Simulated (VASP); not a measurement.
# KRb2CrF6 (Fm-3m) in VASP: single point with r2SCAN

Aim: the single point of KRb2CrF6 with r2SCAN.

Program: VASP 6.6.1. These are calculated values, not measurements. Logs are shortened: lines on timing, memory, paths and dates and some standing lists are left out, and cuts for length are marked.

## 1. The cell of the first run

Symmetry: Fm-3m, No. 225, cubic system. Conventional cell: a = 8.890 Å, b = 8.890 Å, c = 8.890 Å, α = 90.00°, β = 90.00°, γ = 90.00°. F (site symmetry 4mm) has 1 Cr at 1.96 Å and 1 K at 2.49 Å within 2.6 Å. Rb (site symmetry -43m) has 12 F at 3.15 Å and 4 K at 3.85 Å and 4 Cr at 3.85 Å within 4.2 Å. Within 3.3 Å of K (site symmetry m-3m) lie 6 F at 2.49 Å. Within 2.6 Å of Cr (site symmetry m-3m) lie 6 F at 1.96 Å.

## 2. Single point, r2SCAN

The input, POSCAR:

```
KRb2CrF6
1.0
    0.0000000000      4.4449680000      4.4449680000
    4.4449680000      0.0000000000      4.4449680000
    4.4449680000      4.4449680000      0.0000000000
F Rb K Cr
6 2 1 1
Direct
    0.7800000000      0.2200000000      0.2200000000
    0.2200000000      0.7800000000      0.2200000000
    0.2200000000      0.7800000000      0.7800000000
    0.7800000000      0.2200000000      0.7800000000
    0.2200000000      0.2200000000      0.7800000000
    0.7800000000      0.7800000000      0.2200000000
    0.2500000000      0.2500000000      0.2500000000
    0.7500000000      0.7500000000      0.7500000000
    0.5000000000      0.5000000000      0.5000000000
    0.0000000000      0.0000000000      0.0000000000
```

The input, INCAR.step1:

```
PREC = Accurate ; ENCUT = 520
ISMEAR = -1 ; SIGMA = 0.1327
LREAL = False ; LASPH = True
NELM = 80 ; NELECT = 82.0
NBANDS = 52 ; GGA = PE
ALGO = Normal ; EDIFF = 1E-4
LWAVE = True ; LCHARG = False
```

The input, INCAR.step2:

```
PREC = Accurate ; ENCUT = 520
EDIFF = 1E-6 ; ISMEAR = -1
SIGMA = 0.1327 ; LREAL = False
LASPH = True ; NELM = 80
ALGO = Normal ; ISIF = 2
LWAVE = False ; LCHARG = False
METAGGA = R2SCAN ; LMIXTAU = True
NELECT = 82.0 ; NBANDS = 52
ISTART = 1
```

The input, KPOINTS:

```
regular mesh
0
Gamma
  7 7 7
```

Potentials or basis: VASP PAW PBE potentials, release 64 (F, Rb_sv, K_sv, Cr_pv).

Run with:

```bash
$ cat potpaw_PBE.64/F/POTCAR potpaw_PBE.64/Rb_sv/POTCAR potpaw_PBE.64/K_sv/POTCAR potpaw_PBE.64/Cr_pv/POTCAR > POTCAR
$ cp INCAR.step1 INCAR
$ mpirun -np 1 vasp_std > vasp.out
$ cp INCAR.step2 INCAR
$ mpirun -np 1 vasp_std > vasp.out
```

OUTCAR:

```text
PREC = Accurate
   ENCUT = 520
   EDIFF = 1E-6
   ISMEAR = -1
   LREAL = False
   LASPH = True
   NELM = 80
   ISIF = 2
   METAGGA = R2SCAN
   NELECT = 82.0
   ISTART = 1

 ion  position               nearest neighbor table
   1  0.780  0.220  0.220-  10 1.96   9 2.49   7 3.15   8 3.15   8 3.15   7 3.15
   2  0.220  0.780  0.220-  10 1.96   9 2.49   7 3.15   8 3.15   8 3.15   7 3.15
   3  0.220  0.780  0.780-  10 1.96   9 2.49   8 3.15   8 3.15   7 3.15   7 3.15
   4  0.780  0.220  0.780-  10 1.96   9 2.49   8 3.15   8 3.15   7 3.15   7 3.15
   5  0.220  0.220  0.780-  10 1.96   9 2.49   7 3.15   8 3.15   8 3.15   7 3.15
   6  0.780  0.780  0.220-  10 1.96   9 2.49   8 3.15   8 3.15   7 3.15   7 3.15
   7  0.250  0.250  0.250-   1 3.15   4 3.15   6 3.15   2 3.15   3 3.15   6 3.15   3 3.15   4 3.15
                             5 3.15   1 3.15   2 3.15   5 3.15   9 3.85  10 3.85  10 3.85  10 3.85
   8  0.750  0.750  0.750-   3 3.15   4 3.15   6 3.15   1 3.15   2 3.15   6 3.15   1 3.15   4 3.15
                             5 3.15   2 3.15   3 3.15   5 3.15  10 3.85   9 3.85   9 3.85  10 3.85
   9  0.500  0.500  0.500-   1 2.49   2 2.49   3 2.49   4 2.49   5 2.49   6 2.49   7 3.85   8 3.85
                             7 3.85   7 3.85   7 3.85   8 3.85   8 3.85   8 3.85
  10  0.000  0.000  0.000-   1 1.96   2 1.96   3 1.96   4 1.96   5 1.96   6 1.96   7 3.85   8 3.85
                             8 3.85   8 3.85   8 3.85   7 3.85   7 3.85   7 3.85

  LATTYP: Found a face centered cubic cell.
 ALAT       =     8.8899360000

  Lattice vectors:

 A1 = (   0.0000000000,   4.4449680000,   4.4449680000)
 A2 = (   4.4449680000,   0.0000000000,   4.4449680000)
 A3 = (   4.4449680000,   4.4449680000,   0.0000000000)

Analysis of symmetry for initial positions (statically):
=====================================================================
 Subroutine PRICEL returns:
 Original cell was already a primitive cell.

 Routine SETGRP: Setting up the symmetry group for a
 face centered cubic supercell.

 Subroutine GETGRP returns: Found 48 space group operations
 (whereof 48 operations were pure point group operations)
 out of a pool of 48 trial point group operations.

The static configuration has the point symmetry O_h .

Analysis of symmetry for dynamics (positions and initial velocities):
=====================================================================
 Subroutine PRICEL returns:
 Original cell was already a primitive cell.

 Routine SETGRP: Setting up the symmetry group for a
 face centered cubic supercell.

 Subroutine GETGRP returns: Found 48 space group operations
 (whereof 48 operations were pure point group operations)
 out of a pool of 48 trial point group operations.

The dynamic configuration has the point symmetry O_h .

 Subroutine INISYM returns: Found 48 space group operations
 (whereof 48 operations are pure point group operations),
 and found     1 'primitive' translations

----------------------------------------------------------------------------------------

                                     Primitive cell

  volume of cell :     175.6450

  direct lattice vectors                    reciprocal lattice vectors
     0.000000000  4.444968000  4.444968000    -0.112486749  0.112486749  0.112486749
     4.444968000  0.000000000  4.444968000     0.112486749 -0.112486749  0.112486749
     4.444968000  4.444968000  0.000000000     0.112486749  0.112486749 -0.112486749

  length of vectors
     6.286134030  6.286134030  6.286134030     0.194832765  0.194832765  0.194832765

  position of ions in fractional coordinates (direct lattice)
     0.780000000  0.220000000  0.220000000
     0.220000000  0.780000000  0.220000000
     0.220000000  0.780000000  0.780000000
     0.780000000  0.220000000  0.780000000
     0.220000000  0.220000000  0.780000000
     0.780000000  0.780000000  0.220000000
     0.250000000  0.250000000  0.250000000
     0.750000000  0.750000000  0.750000000
     0.500000000  0.500000000  0.500000000
     0.000000000  0.000000000  0.000000000

  ion indices of the primitive-cell ions
   primitive index   ion index
                 1           1
                 2           2
                 3           3
                 4           4
                 5           5
                 6           6
                 7           7
                 8           8
                 9           9
                10          10

----------------------------------------------------------------------------------------

 KPOINTS: regular mesh

Automatic generation of k-mesh.
 Grid dimensions read from file:
 generate k-points for:    7    7    7

 Generating k-lattice:

  Cartesian coordinates                     Fractional coordinates (reciprocal lattice)
    -0.016069536  0.016069536  0.016069536     0.142857143  0.000000000  0.000000000
     0.016069536 -0.016069536  0.016069536     0.000000000  0.142857143  0.000000000
     0.016069536  0.016069536 -0.016069536     0.000000000  0.000000000  0.142857143

  Length of vectors
     0.027833252  0.027833252  0.027833252

  Shift w.r.t. Gamma in fractional coordinates (k-lattice)
     0.000000000  0.000000000  0.000000000

 Subroutine IBZKPT returns following result:
 ===========================================

 Found     20 irreducible k-points:

 Following reciprocal coordinates:
            Coordinates               Weight
  0.000000  0.000000  0.000000      1.000000
  0.142857  0.000000  0.000000      8.000000
  0.285714  0.000000  0.000000      8.000000
  0.428571  0.000000  0.000000      8.000000
  0.142857  0.142857  0.000000      6.000000
  0.285714  0.142857  0.000000     24.000000
[... 12 lines left out ...]
 -0.428571  0.428571  0.142857     24.000000
 -0.285714  0.428571  0.142857     24.000000
   k-points           NKPTS =     20   k-points in BZ     NKDIM =     20   number of bands    NBANDS=     52
   number of dos      NEDOS =    301   number of ions     NIONS =     10
   total plane-waves  NPLWV = 110592
   dimension x,y,z NGX =    48 NGY =   48 NGZ =   48
   dimension x,y,z NGXF=    96 NGYF=   96 NGZF=   96
   ions per type =               6   2   1   1
   NGX,Y,Z   is equivalent  to a cutoff of  12.69, 12.69, 12.69 a.u.
   NGXF,Y,Z  is equivalent  to a cutoff of  25.39, 25.39, 25.39 a.u.
 SYSTEM =  unknown system
   PREC   = accura    normal or accurate (medium, high low for compatibility)
   ISTART =      1    job   : 0-new  1-cont  2-samecut
   ICHARG =      0    charge: 1-file 2-atom 10-const
   ISPIN  =      1    spin polarized calculation?
   LNONCOLLINEAR =      F non collinear calculations
   LSORBIT =      F    spin-orbit coupling
   LASPH  =      T    aspherical Exc in radial PAW
   ENCUT  =  520.0 eV  38.22 Ry    6.18 a.u.  11.69 11.69 11.69*2*pi/ulx,y,z
   NELM   =     80;   NELMIN=  2; NELMDL=  0     # of ELM steps
   EDIFF  = 0.1E-05   stopping-criterion for ELM
   LREAL  =      F    real-space projection
   EDIFFG = 0.1E-04   stopping-criterion for IOM
   NSW    =      0    number of steps for IOM
   IBRION =     -1    ionic relax: 0-MD 1-quasi-New 2-CG
   NFREE  =      0    steps in history (QN), initial steepest desc. (CG)
   ISIF   =      2    stress and relaxation
   ISYM   =      2    0-nonsym 1-usesym 2-fastsym
   POTIM  = 0.5000    time-step for ionic-motion
   TEBEG  =    0.0;   TEEND  =   0.0 temperature during run
   PSTRESS=    0.0 pullay stress
   NELECT =      82.0000    total number of electrons
   NUPDOWN=      -1.0000    fix difference up-down
   EMIN   =  10.00;   EMAX   =-10.00  energy-range for DOS
   EFERMI =   0.00;   METHOD = LEGACY
   ISMEAR =    -1;   SIGMA  =   0.13  broadening in eV -4-tet -1-fermi 0-gaus
   EFERMI_NEDOS =   21; number of points for ismear=-14 and -15
   IALGO  =     38    algorithm
   IMIX   =      4    mixing-type and parameters
     AMIX     =   0.40;   BMIX     =  1.00
     AMIX_MAG =   1.60;   BMIX_MAG =  1.00
  volume/ion in A,a.u.               =      17.56       118.53
  Fermi-wavevector in a.u.,A,eV,Ry     =   1.269991  2.399936 21.944543  1.612878
  Thomas-Fermi vector in A             =   2.403003
   LORBIT       =      0    0 simple, 1 ext, 2 COOP (PROOUT), +10 PAW based schemes
   METAGGA = R2SCAN    functional components
   LHFCALC =     F    Hartree Fock is set to
   AEXX    =    0.0000 exact exchange contribution
   IVDW    =     0    specifies the selected vdW correction
   LEPSILON=     F    determine dielectric tensor
   LRPA    =     F    only Hartree local field effects (RPA)
 non-spin polarized calculation
  energy-cutoff  :      520.00
  volume of cell :      175.65
 maximum number of plane-waves:      4762
   NGX = 23   NGY = 23   NGZ = 23

 number of electron      82.0000008 magnetization

 Free energy of the ion-electron system (eV)
  ---------------------------------------------------
  ext. energy  EPLUGINS =         0.00000000
  ---------------------------------------------------
  free energy    TOTEN  =       -92.92855049 eV

  energy without entropy =      -92.41286515  energy(sigma->0) =      -92.67070782

 E-fermi :   4.4594     XC(G=0):  -9.3989

 val. band max:        4.4198746309   @ k =  -0.4286   0.4286   0.0000
 cond. band min:       4.5296892895   @ k =   0.1429   0.0000   0.0000
 fundamental gap:      0.1098146586
 Fermi energy:         4.4593571101

 k-point     1 :       0.0000    0.0000    0.0000
  band No.  band energies     occupation
      1     -40.3417      2.00000
      2     -40.3416      2.00000
      3     -40.3415      2.00000
      4     -29.4561      2.00000
      5     -26.9890      2.00000
      6     -26.9551      2.00000
[... 44 lines left out ...]
     51       8.2873      0.00000
     52       8.2873      0.00000
[... 1043 lines left out ...]
     51       8.2559      0.00000
     52       8.6143      0.00000

------------------------ aborting loop because EDIFF is reached ----------------------------------------

  FORCE on cell =-STRESS in cart. coord.  units (eV):
  Direction    XX          YY          ZZ          XY          YZ          ZX
  --------------------------------------------------------------------------------------
  -------------------------------------------------------------------------------------
  Total        6.1658325      6.1658325      6.1658325      0.0000000      0.0000000     -0.0000000
  in kB       56.2427301     56.2427301     56.2427301      0.0000000      0.0000000     -0.0000000
  external PRESSURE =      56.2427301 kB  Pullay stress =       0.0000000 kB

 VOLUME and BASIS-vectors are now :
 -----------------------------------------------------------------------------
  energy-cutoff  :      520.00
  volume of cell :      175.65
      direct lattice vectors                 reciprocal lattice vectors
     0.000000000  4.444968000  4.444968000    -0.112486749  0.112486749  0.112486749
     4.444968000  0.000000000  4.444968000     0.112486749 -0.112486749  0.112486749
     4.444968000  4.444968000  0.000000000     0.112486749  0.112486749 -0.112486749

 POSITION                                       TOTAL-FORCE (eV/Angst)
 -----------------------------------------------------------------------------------
      1.95579      4.44497      4.44497         0.923332     -0.000000     -0.000000
      4.44497      1.95579      4.44497        -0.000000      0.923332     -0.000000
      6.93415      4.44497      4.44497        -0.923332     -0.000000     -0.000000
      4.44497      6.93415      4.44497        -0.000000     -0.923332     -0.000000
      4.44497      4.44497      1.95579        -0.000000     -0.000000      0.923332
      4.44497      4.44497      6.93415        -0.000000     -0.000000     -0.923332
      2.22248      2.22248      2.22248        -0.000000     -0.000000     -0.000000
      6.66745      6.66745      6.66745        -0.000000     -0.000000     -0.000000
      4.44497      4.44497      4.44497        -0.000000     -0.000000     -0.000000
      0.00000      0.00000      0.00000        -0.000000     -0.000000     -0.000000
 -----------------------------------------------------------------------------------
    total drift:                                0.000000      0.000000     -0.000000

  FREE ENERGIE OF THE ION-ELECTRON SYSTEM (eV)
  ---------------------------------------------------
  free  energy   TOTEN  =       -92.9285504857 eV

  energy  without entropy=      -92.4128651518  energy(sigma->0) =      -92.67070782
```

Wall time 28 min (1 thread of AMD EPYC 7R43 (Zen 3), shared host); peak memory 0.43 GiB.

Results:

```
Free energy   : -92.9286 eV
Largest force : 0.923 eV/Å
```

Forces on the atoms (eV/Å):
```
F    0.923  0.000  0.000
F    0.000  0.923  0.000
F   -0.923  0.000  0.000
F    0.000 -0.923  0.000
F    0.000  0.000  0.923
F    0.000  0.000 -0.923
Rb   0.000  0.000  0.000
Rb   0.000  0.000  0.000
K    0.000  0.000  0.000
Cr   0.000  0.000  0.000
```

Caveat: the cell carries a net charge on a neutralising background, which shifts energy and pressure; the cell is charged against a uniform background, so pressure and absolute levels hang on convention; the PAW data sets were made with another functional, which shifts forces and pressure a little; the run has no spin polarisation; semilocal functionals often make such compounds metallic where correlation or magnetic order opens a gap, which also shifts bond lengths. Spin polarisation is off, so any magnetic state and its effect on volume and gap are missing.
